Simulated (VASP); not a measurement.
LiPd, 6 atoms in the cell. The cell holds a slab with vacuum, 6 atoms: a = 2.767 Å, b = 2.767 Å, c = 25.372 Å, α = 90.00°, β = 90.00°, γ = 120.00°.  The cell isn't the ideal one: the (0 0 1) slab of LiPd, cut from the database cell, not relaxed.

```yaml
Program: VASP 6.6.1
Task: relaxation of the atoms
Functional: PBE
Dispersion: D4
Potentials_or_basis: VASP PAW PBE potentials, release 64 (Pd, Li_sv)
Cutoff: 520 eV
k_mesh: 11 × 11 × 1
Occupations: gaussian, width 0.05 eV
Spin: no spin polarisation
Dipole_correction: yes
Atoms_held_fixed_from_0: "[0, 3, 1]"
Further_INCAR_settings: ALGO = Normal; EDIFF = 1e-06; IBRION = 2; EDIFFG = -0.01; NSW = 60
```

Potentials or basis: VASP PAW PBE potentials, release 64 (Pd, Li_sv).

Command:

```console
$ cat potpaw_PBE.64/Pd/POTCAR potpaw_PBE.64/Li_sv/POTCAR > POTCAR
$ mpirun -np 1 vasp_std > vasp.out
```

Hardware: 1 thread of Intel(R) Xeon(R) Platinum 8375C CPU @ 2.90GHz (Ice Lake), with other jobs on the host.

Q: Estimate the wall time of this run.

A: Wall time 15 min on 1 thread of Intel(R) Xeon(R) Platinum 8375C CPU @ 2.90GHz (Ice Lake), on a shared host, peak memory 0.36 GiB. Counts: scf iterations 157, k points 16, ion steps 15.
